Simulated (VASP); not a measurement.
# GdMn2Si2 (I4/mmm) in VASP: notebook

GdMn2Si2 is run at these levels: PBEsol; tasks: single point.

Program: VASP 6.6.1. These are calculated values, not measurements. Logs are shortened: lines on timing, memory, paths and dates and some standing lists are left out, and cuts for length are marked.

## (1) The cell of the first run

The structure is tetragonal, space group I4/mmm (No. 139). The conventional cell has a = 3.924 Å, b = 3.924 Å, c = 10.081 Å, α = 90.00°, β = 90.00°, γ = 90.00°. Within 4.0 Å of Gd (site symmetry 4/mmm) lie 10 Si at 3.05 to 3.76 Å and 8 Mn at 3.19 Å and 4 Gd at 3.92 Å. Mn (site symmetry -4m2) has 4 Si at 2.32 Å and 4 Mn at 2.77 Å and 4 Gd at 3.19 Å within 3.2 Å. Within 3.1 Å of Si (site symmetry 4mm) lie 4 Mn at 2.32 Å and 1 Si at 2.55 Å and 4 Gd at 3.05 Å.

## (2) Single point, PBEsol, collinear spin, ferrimagnetic start

Contents of INCAR:

```
SYSTEM = GdMn2Si2
ALGO     = Normal         ! electronic algorithm
EDIFF    = 1E-6           ! SCF threshold, eV
ENCUT    = 600            ! plane-wave cutoff, eV
GGA      = PS             ! functional
GGA_COMPAT= .FALSE.      
ISIF     = 2              ! what is computed and relaxed
ISMEAR   = 0              ! smearing method
ISPIN    = 2              ! spin polarisation
LASPH    = .TRUE.         ! aspherical terms in the spheres
LCHARG   = .TRUE.         ! write CHGCAR
LELF     = .TRUE.         ! ELF
LMAXMIX  = 6              ! l up to which the mixer works
LORBIT   = 11             ! projections on sites
LREAL    = .FALSE.        ! projectors in reciprocal space
LVHAR    = .TRUE.       
LWAVE    = .FALSE.        ! write WAVECAR
MAGMOM   = 7.71 -1.87 -1.87 0 0 ! initial moments
NBANDS   = 38             ! bands
NELM     = 200            ! most SCF steps
PREC     = Accurate       ! precision mode
SIGMA    = 0.1            ! smearing width, eV
```

Contents of KPOINTS:

```
k-points
0
G
  4 4 4
  0 0 0
```

Contents of POSCAR:

```
GdMn2Si2
1.0
   -1.9619480000      1.9619480000      5.0403350000
    1.9619480000     -1.9619480000      5.0403350000
    1.9619480000      1.9619480000     -5.0403350000
Gd Mn Si
1 2 2
Direct
    0.0000000000      0.0000000000      0.0000000000
    0.7500000000      0.2500000000      0.5000000000
    0.2500000000      0.7500000000      0.5000000000
    0.6267120000      0.6267120000      0.0000000000
    0.3732880000      0.3732880000      0.0000000000
```

Potentials or basis: VASP PAW PBE potentials, release 64 (Gd, Mn_pv, Si).

Run with:

```bash
$ cat potpaw_PBE.64/Gd/POTCAR potpaw_PBE.64/Mn_pv/POTCAR potpaw_PBE.64/Si/POTCAR > POTCAR
$ mpirun -np 1 vasp_std > vasp.out
```

OUTCAR:

```text
SYSTEM = GdMn2Si2
   EDIFF = 1E-6
   ENCUT = 600
   GGA = PS
   ISIF = 2
   ISMEAR = 0
   ISPIN = 2
   LASPH = .TRUE.
   LORBIT = 11
   LREAL = .FALSE.
   NELM = 200
   PREC = Accurate

 ion  position               nearest neighbor table
   1  0.000  0.000  0.000-   4 3.05   5 3.05   4 3.05   5 3.05   4 3.05   5 3.05   5 3.05   4 3.05
                             2 3.19   3 3.19   2 3.19   3 3.19   2 3.19   2 3.19   3 3.19   3 3.19
   2  0.750  0.250  0.500-   5 2.32   4 2.32   5 2.32   4 2.32   3 2.77   3 2.77   3 2.77   3 2.77
                             1 3.19   1 3.19   1 3.19   1 3.19
   3  0.250  0.750  0.500-   5 2.32   4 2.32   5 2.32   4 2.32   2 2.77   2 2.77   2 2.77   2 2.77
                             1 3.19   1 3.19   1 3.19   1 3.19
   4  0.627  0.627  0.000-   3 2.32   2 2.32   2 2.32   3 2.32   5 2.55   1 3.05   1 3.05   1 3.05
                             1 3.05
   5  0.373  0.373  0.000-   2 2.32   3 2.32   3 2.32   2 2.32   4 2.55   1 3.05   1 3.05   1 3.05
                             1 3.05

  LATTYP: Found a body centered tetragonal cell.
 ALAT       =     3.9238960000
 C/A-ratio  =     2.5690461725

  Lattice vectors:

 A1 = (  -1.9619480000,   1.9619480000,   5.0403350000)
 A2 = (   1.9619480000,  -1.9619480000,   5.0403350000)
 A3 = (   1.9619480000,   1.9619480000,  -5.0403350000)

Analysis of symmetry for initial positions (statically):
=====================================================================
 Subroutine PRICEL returns:
 Original cell was already a primitive cell.

 Routine SETGRP: Setting up the symmetry group for a
 body centered tetragonal supercell.

 Subroutine GETGRP returns: Found 16 space group operations
 (whereof 16 operations were pure point group operations)
 out of a pool of 16 trial point group operations.

The static configuration has the point symmetry D_4h.

Analysis of symmetry for dynamics (positions and initial velocities):
=====================================================================
 Subroutine PRICEL returns:
 Original cell was already a primitive cell.

 Routine SETGRP: Setting up the symmetry group for a
 body centered tetragonal supercell.

 Subroutine GETGRP returns: Found 16 space group operations
 (whereof 16 operations were pure point group operations)
 out of a pool of 16 trial point group operations.

The dynamic configuration has the point symmetry D_4h.

Analysis of structural, dynamic, and magnetic symmetry:
=====================================================================
 Subroutine PRICEL returns:
 Original cell was already a primitive cell.

 Routine SETGRP: Setting up the symmetry group for a
 body centered tetragonal supercell.

 Subroutine GETGRP returns: Found 16 space group operations
 (whereof 16 operations were pure point group operations)
 out of a pool of 16 trial point group operations.

The overall configuration has the point symmetry D_4h.

 Subroutine INISYM returns: Found 16 space group operations
 (whereof 16 operations are pure point group operations),
 and found     1 'primitive' translations

----------------------------------------------------------------------------------------

                                     Primitive cell

  volume of cell :      77.6058

  direct lattice vectors                    reciprocal lattice vectors
    -1.961948000  1.961948000  5.040335000     0.000000000  0.254848752  0.099199756
     1.961948000 -1.961948000  5.040335000     0.254848752  0.000000000  0.099199756
     1.961948000  1.961948000 -5.040335000     0.254848752  0.254848752  0.000000000

  length of vectors
     5.753560360  5.753560360  5.753560360     0.273474822  0.273474822  0.360410562

  position of ions in fractional coordinates (direct lattice)
     0.000000000  0.000000000  0.000000000
     0.750000000  0.250000000  0.500000000
     0.250000000  0.750000000  0.500000000
     0.626712000  0.626712000  0.000000000
     0.373288000  0.373288000  0.000000000

  ion indices of the primitive-cell ions
   primitive index   ion index
                 1           1
                 2           2
                 3           3
                 4           4
                 5           5

----------------------------------------------------------------------------------------

 KPOINTS: k-points

Automatic generation of k-mesh.
 Grid dimensions read from file:
 generate k-points for:    4    4    4

 Generating k-lattice:

  Cartesian coordinates                     Fractional coordinates (reciprocal lattice)
     0.000000000  0.063712188  0.024799939     0.250000000  0.000000000 -0.000000000
     0.063712188  0.000000000  0.024799939     0.000000000  0.250000000 -0.000000000
     0.063712188  0.063712188  0.000000000     0.000000000  0.000000000  0.250000000

  Length of vectors
     0.068368705  0.068368705  0.090102640

  Shift w.r.t. Gamma in fractional coordinates (k-lattice)
     0.000000000  0.000000000  0.000000000

 Subroutine IBZKPT returns following result:
 ===========================================

 Found     13 irreducible k-points:

 Following reciprocal coordinates:
            Coordinates               Weight
  0.000000  0.000000  0.000000      1.000000
  0.250000  0.000000 -0.000000      8.000000
  0.500000  0.000000 -0.000000      4.000000
  0.250000  0.250000 -0.000000      8.000000
  0.500000  0.250000 -0.000000     16.000000
 -0.250000  0.250000  0.000000      4.000000
  0.500000  0.500000 -0.000000      2.000000
  0.250000  0.250000  0.250000      2.000000
 -0.250000  0.250000  0.250000      4.000000
  0.500000  0.500000  0.250000      4.000000
 -0.250000  0.500000  0.250000      8.000000
 -0.250000 -0.250000  0.250000      2.000000
  0.500000  0.500000  0.500000      1.000000
   k-points           NKPTS =     13   k-points in BZ     NKDIM =     13   number of bands    NBANDS=     38
   number of dos      NEDOS =    301   number of ions     NIONS =      5
   total plane-waves  NPLWV = 110592
   dimension x,y,z NGX =    48 NGY =   48 NGZ =   48
   dimension x,y,z NGXF=    96 NGYF=   96 NGZF=   96
   ions per type =               1   2   2
   NGX,Y,Z   is equivalent  to a cutoff of  13.87, 13.87, 13.87 a.u.
   NGXF,Y,Z  is equivalent  to a cutoff of  27.74, 27.74, 27.74 a.u.
 SYSTEM =  GdMn2Si2
   PREC   = accura    normal or accurate (medium, high low for compatibility)
   ISTART =      0    job   : 0-new  1-cont  2-samecut
   ICHARG =      2    charge: 1-file 2-atom 10-const
   ISPIN  =      2    spin polarized calculation?
   LNONCOLLINEAR =      F non collinear calculations
   LSORBIT =      F    spin-orbit coupling
   LASPH  =      T    aspherical Exc in radial PAW
   ENCUT  =  600.0 eV  44.10 Ry    6.64 a.u.  11.49 11.49 11.49*2*pi/ulx,y,z
   NELM   =    200;   NELMIN=  2; NELMDL= -5     # of ELM steps
   EDIFF  = 0.1E-05   stopping-criterion for ELM
   LREAL  =      F    real-space projection
   EDIFFG = 0.1E-04   stopping-criterion for IOM
   NSW    =      0    number of steps for IOM
   IBRION =     -1    ionic relax: 0-MD 1-quasi-New 2-CG
   NFREE  =      0    steps in history (QN), initial steepest desc. (CG)
   ISIF   =      2    stress and relaxation
   ISYM   =      2    0-nonsym 1-usesym 2-fastsym
   POTIM  = 0.5000    time-step for ionic-motion
   TEBEG  =    0.0;   TEEND  =   0.0 temperature during run
   PSTRESS=    0.0 pullay stress
   NELECT =      52.0000    total number of electrons
   NUPDOWN=      -1.0000    fix difference up-down
   EMIN   =  10.00;   EMAX   =-10.00  energy-range for DOS
   EFERMI =   0.00;   METHOD = LEGACY
   ISMEAR =     0;   SIGMA  =   0.10  broadening in eV -4-tet -1-fermi 0-gaus
   EFERMI_NEDOS =   21; number of points for ismear=-14 and -15
   IALGO  =     38    algorithm
   IMIX   =      4    mixing-type and parameters
     AMIX     =   0.40;   BMIX     =  1.00
     AMIX_MAG =   1.60;   BMIX_MAG =  1.00
  volume/ion in A,a.u.               =      15.52       104.74
  Fermi-wavevector in a.u.,A,eV,Ry     =   1.432554  2.707135 27.922045  2.052212
  Thomas-Fermi vector in A             =   2.552169
   LORBIT       =     11    0 simple, 1 ext, 2 COOP (PROOUT), +10 PAW based schemes
   GGA     = PS    functional components
   LHFCALC =     F    Hartree Fock is set to
   AEXX    =    0.0000 exact exchange contribution
   IVDW    =     0    specifies the selected vdW correction
   LEPSILON=     F    determine dielectric tensor
   LRPA    =     F    only Hartree local field effects (RPA)
 spin polarized calculation
 Gauss-broadening in eV      SIGMA  =   0.10
  energy-cutoff  :      600.00
  volume of cell :       77.61
 maximum number of plane-waves:      2610
 NGX is ok and might be reduce to    48
   NGX = 23   NGY = 23   NGZ = 23

 number of electron      52.0000009 magnetization       3.6341808

 Free energy of the ion-electron system (eV)
  ---------------------------------------------------
  ext. energy  EPLUGINS =         0.00000000
  ---------------------------------------------------
  free energy    TOTEN  =       -46.12692170 eV

  energy without entropy =      -46.11369142  energy(sigma->0) =      -46.12030656

 E-fermi :   7.4149     XC(G=0): -11.9614

 val. band max:        7.3969330862   @ k =  -0.2500   0.2500   0.2500
 cond. band min:       7.4712865177   @ k =   0.2500   0.0000  -0.0000
 fundamental gap:      0.0743534315
 Fermi energy:         7.4149046853

 spin component 1

 k-point     1 :       0.0000    0.0000    0.0000
  band No.  band energies     occupation
      1     -39.2605      1.00000
      2     -39.2605      1.00000
      3     -39.1295      1.00000
      4     -39.1295      1.00000
      5     -39.1046      1.00000
      6     -39.0732      1.00000
[... 30 lines left out ...]
     37      12.0728      0.00000
     38      12.6178      0.00000
[... 490 lines left out ...]
     37      11.9171      0.00000
     38      12.2529      0.00000
 Fermi energy:         7.4149046853

 spin component 2

 k-point     1 :       0.0000    0.0000    0.0000
  band No.  band energies     occupation
      1     -41.1131      1.00000
      2     -41.1131      1.00000
      3     -40.9931      1.00000
      4     -40.9931      1.00000
      5     -40.9686      1.00000
      6     -40.9403      1.00000
[... 30 lines left out ...]
     37      12.7581      0.00000
     38      12.9561      0.00000
[... 490 lines left out ...]
     37      11.5963      0.00000
     38      12.3298      0.00000

------------------------ aborting loop because EDIFF is reached ----------------------------------------

  FORCE on cell =-STRESS in cart. coord.  units (eV):
  Direction    XX          YY          ZZ          XY          YZ          ZX
  --------------------------------------------------------------------------------------
  -------------------------------------------------------------------------------------
  Total       -0.9283819     -0.9283819      0.4965771      0.0000000      0.0000000      0.0000000
  in kB      -19.1665033    -19.1665033     10.2518662      0.0000000      0.0000000      0.0000000
  external PRESSURE =      -9.3603801 kB  Pullay stress =       0.0000000 kB

 VOLUME and BASIS-vectors are now :
 -----------------------------------------------------------------------------
  energy-cutoff  :      600.00
  volume of cell :       77.61
      direct lattice vectors                 reciprocal lattice vectors
    -1.961948000  1.961948000  5.040335000     0.000000000  0.254848752  0.099199756
     1.961948000 -1.961948000  5.040335000     0.254848752  0.000000000  0.099199756
     1.961948000  1.961948000 -5.040335000     0.254848752  0.254848752  0.000000000

 POSITION                                       TOTAL-FORCE (eV/Angst)
 -----------------------------------------------------------------------------------
      0.00000      0.00000      0.00000         0.000000      0.000000      0.000000
     -0.00000      1.96195      2.52017         0.000000      0.000000      0.000000
      1.96195     -0.00000      2.52017         0.000000      0.000000      0.000000
      0.00000      0.00000      6.31768        -0.000000     -0.000000     -0.540264
      0.00000      0.00000      3.76299         0.000000      0.000000      0.540264
 -----------------------------------------------------------------------------------
    total drift:                                0.000000     -0.000000      0.000000

  FREE ENERGIE OF THE ION-ELECTRON SYSTEM (eV)
  ---------------------------------------------------
  free  energy   TOTEN  =       -46.1269216982 eV

  energy  without entropy=      -46.1136914150  energy(sigma->0) =      -46.12030656

 total charge

# of ion       s       p       d       f       tot
--------------------------------------------------
    1        2.031   5.607   0.571   6.986  15.195
    2        0.348   6.359   5.186   0.000  11.893
    3        0.348   6.359   5.186   0.000  11.893
    4        0.767   0.962   0.000   0.000   1.729
    5        0.767   0.962   0.000   0.000   1.729
--------------------------------------------------
tot          4.262  20.249  10.943   6.986  42.439

 magnetization (x)

# of ion       s       p       d       f       tot
--------------------------------------------------
    1       -0.001  -0.070   0.109   6.801   6.840
    2       -0.013  -0.016  -1.766   0.000  -1.794
    3       -0.013  -0.016  -1.766   0.000  -1.794
    4        0.009   0.050   0.000   0.000   0.059
    5        0.009   0.050   0.000   0.000   0.059
--------------------------------------------------
tot         -0.008  -0.001  -3.422   6.801   3.370
```

Wall time 26 min (1 thread of Intel Xeon 8259CL, shared host); peak memory 0.47 GiB.

What came out:

- Free energy: -46.1269 eV
- Pressure: -0.9 GPa
- Largest force: 0.540 eV/Å
- Net moment: 3.63 μB per cell
- Site moments: Gd +6.84; Mn -1.79; Si +0.06 μB
- Valence electrons inside the program's atomic spheres: Gd 15.20; Mn 11.89; Si 1.73

Forces in eV/Å, atoms in the order of the input:
```
Gd   0.000  0.000  0.000
Mn   0.000  0.000  0.000
Mn   0.000  0.000  0.000
Si   0.000  0.000 -0.540
Si   0.000  0.000  0.540
```

Caveat: the k points lie up to 0.43 Å⁻¹ apart; the PAW data sets were made with another functional, which shifts forces and pressure a little; spin-orbit coupling is left out, which moves the levels of the heavy elements; semilocal functionals describe open f shells poorly, which spoils levels, moments and volumes.

## (3) Single point, PBEsol, collinear spin, ferrimagnetic start

Contents of INCAR:

```
  PREC = Accurate
  ENCUT = 600
  EDIFF = 1E-6
  ISMEAR = 0
  SIGMA = 0.1
  LREAL = False
  LASPH = True
  NELM = 200
  ALGO = Normal
  ISIF = 2
  LWAVE = False
  LCHARG = False
  ISPIN = 2
  MAGMOM = 7.71 -1.87 -1.87 0 0
  LORBIT = 11
  LMAXMIX = 6
  GGA = PS
  NBANDS = 38
  GGA_COMPAT = False
```

Contents of KPOINTS:

```
regular mesh
0
Gamma
  6 6 6
```

POSCAR is that of step 2.

Potentials or basis: VASP PAW PBE potentials, release 64 (Gd, Mn_pv, Si).

Run with:

```bash
$ cat potpaw_PBE.64/Gd/POTCAR potpaw_PBE.64/Mn_pv/POTCAR potpaw_PBE.64/Si/POTCAR > POTCAR
$ mpirun -np 1 vasp_std > vasp.out
```

Wall time 48 min (1 thread of Intel Xeon 8259CL, shared host); peak memory 0.55 GiB.

Results (log left out):

```yaml
Free_energy: -46.1538 eV
Pressure: -1.0 GPa
Largest_force: 0.616 eV/Å
Net_moment: 3.61 μB per cell
Site_moments: Gd +6.84; Mn -1.80; Si +0.06 μB
Valence_electrons_inside_the_program's_atomic_spheres: Gd 15.19; Mn 11.89; Si 1.73
```

Forces on the atoms (eV/Å):
```
Gd   0.000  0.000  0.000
Mn   0.000  0.000  0.000
Mn   0.000  0.000  0.000
Si   0.000  0.000 -0.616
Si   0.000  0.000  0.616
```

Stress tensor (GPa, compression positive):
```
-2.13  0.00  0.00
 0.00 -2.13  0.00
 0.00  0.00  1.17
```

Levels at points of the mesh, in eV from the Fermi level:
Spin up:
```
           k point  band 25  band 26  band 27  band 28  band 29  band 30  band 31  band 32
(0.00, 0.00, 0.00)    -1.29    -1.29    -0.63     0.12     0.35     0.78     0.78     1.60
(0.50, 0.00, 0.00)    -1.59    -0.79    -0.25    -0.01     0.15     0.23     0.32     0.98
(0.50, 0.50, 0.00)    -1.68    -0.93    -0.89    -0.72     0.35     0.60     0.93     0.99
(0.50, 0.50, 0.50)    -1.44    -1.27    -1.27     0.01     1.40     1.40     1.57     1.92
```
Spin down:
```csv
k point,band 20,band 21,band 22,band 23,band 24,band 25,band 26,band 27,band 28,band 29
"(0.00, 0.00, 0.00)",-1.15,-0.95,-0.65,-0.39,-0.39,-0.12,0.66,0.91,0.91,1.19
"(0.50, 0.00, 0.00)",-1.54,-1.53,-1.49,-1.17,-0.80,0.54,0.84,1.14,1.14,1.24
"(0.50, 0.50, 0.00)",-1.83,-1.82,-1.08,-0.83,-0.78,-0.77,0.97,1.10,1.10,1.16
"(0.50, 0.50, 0.50)",-1.87,-0.61,0.00,0.00,0.17,0.66,1.04,1.12,1.12,1.21
```

Caveat: the PAW data sets were made with another functional, which shifts forces and pressure a little; spin-orbit coupling is left out, which moves the levels of the heavy elements; semilocal functionals describe open f shells poorly, which spoils levels, moments and volumes. The state reached can hang on the start; a lower one may exist.
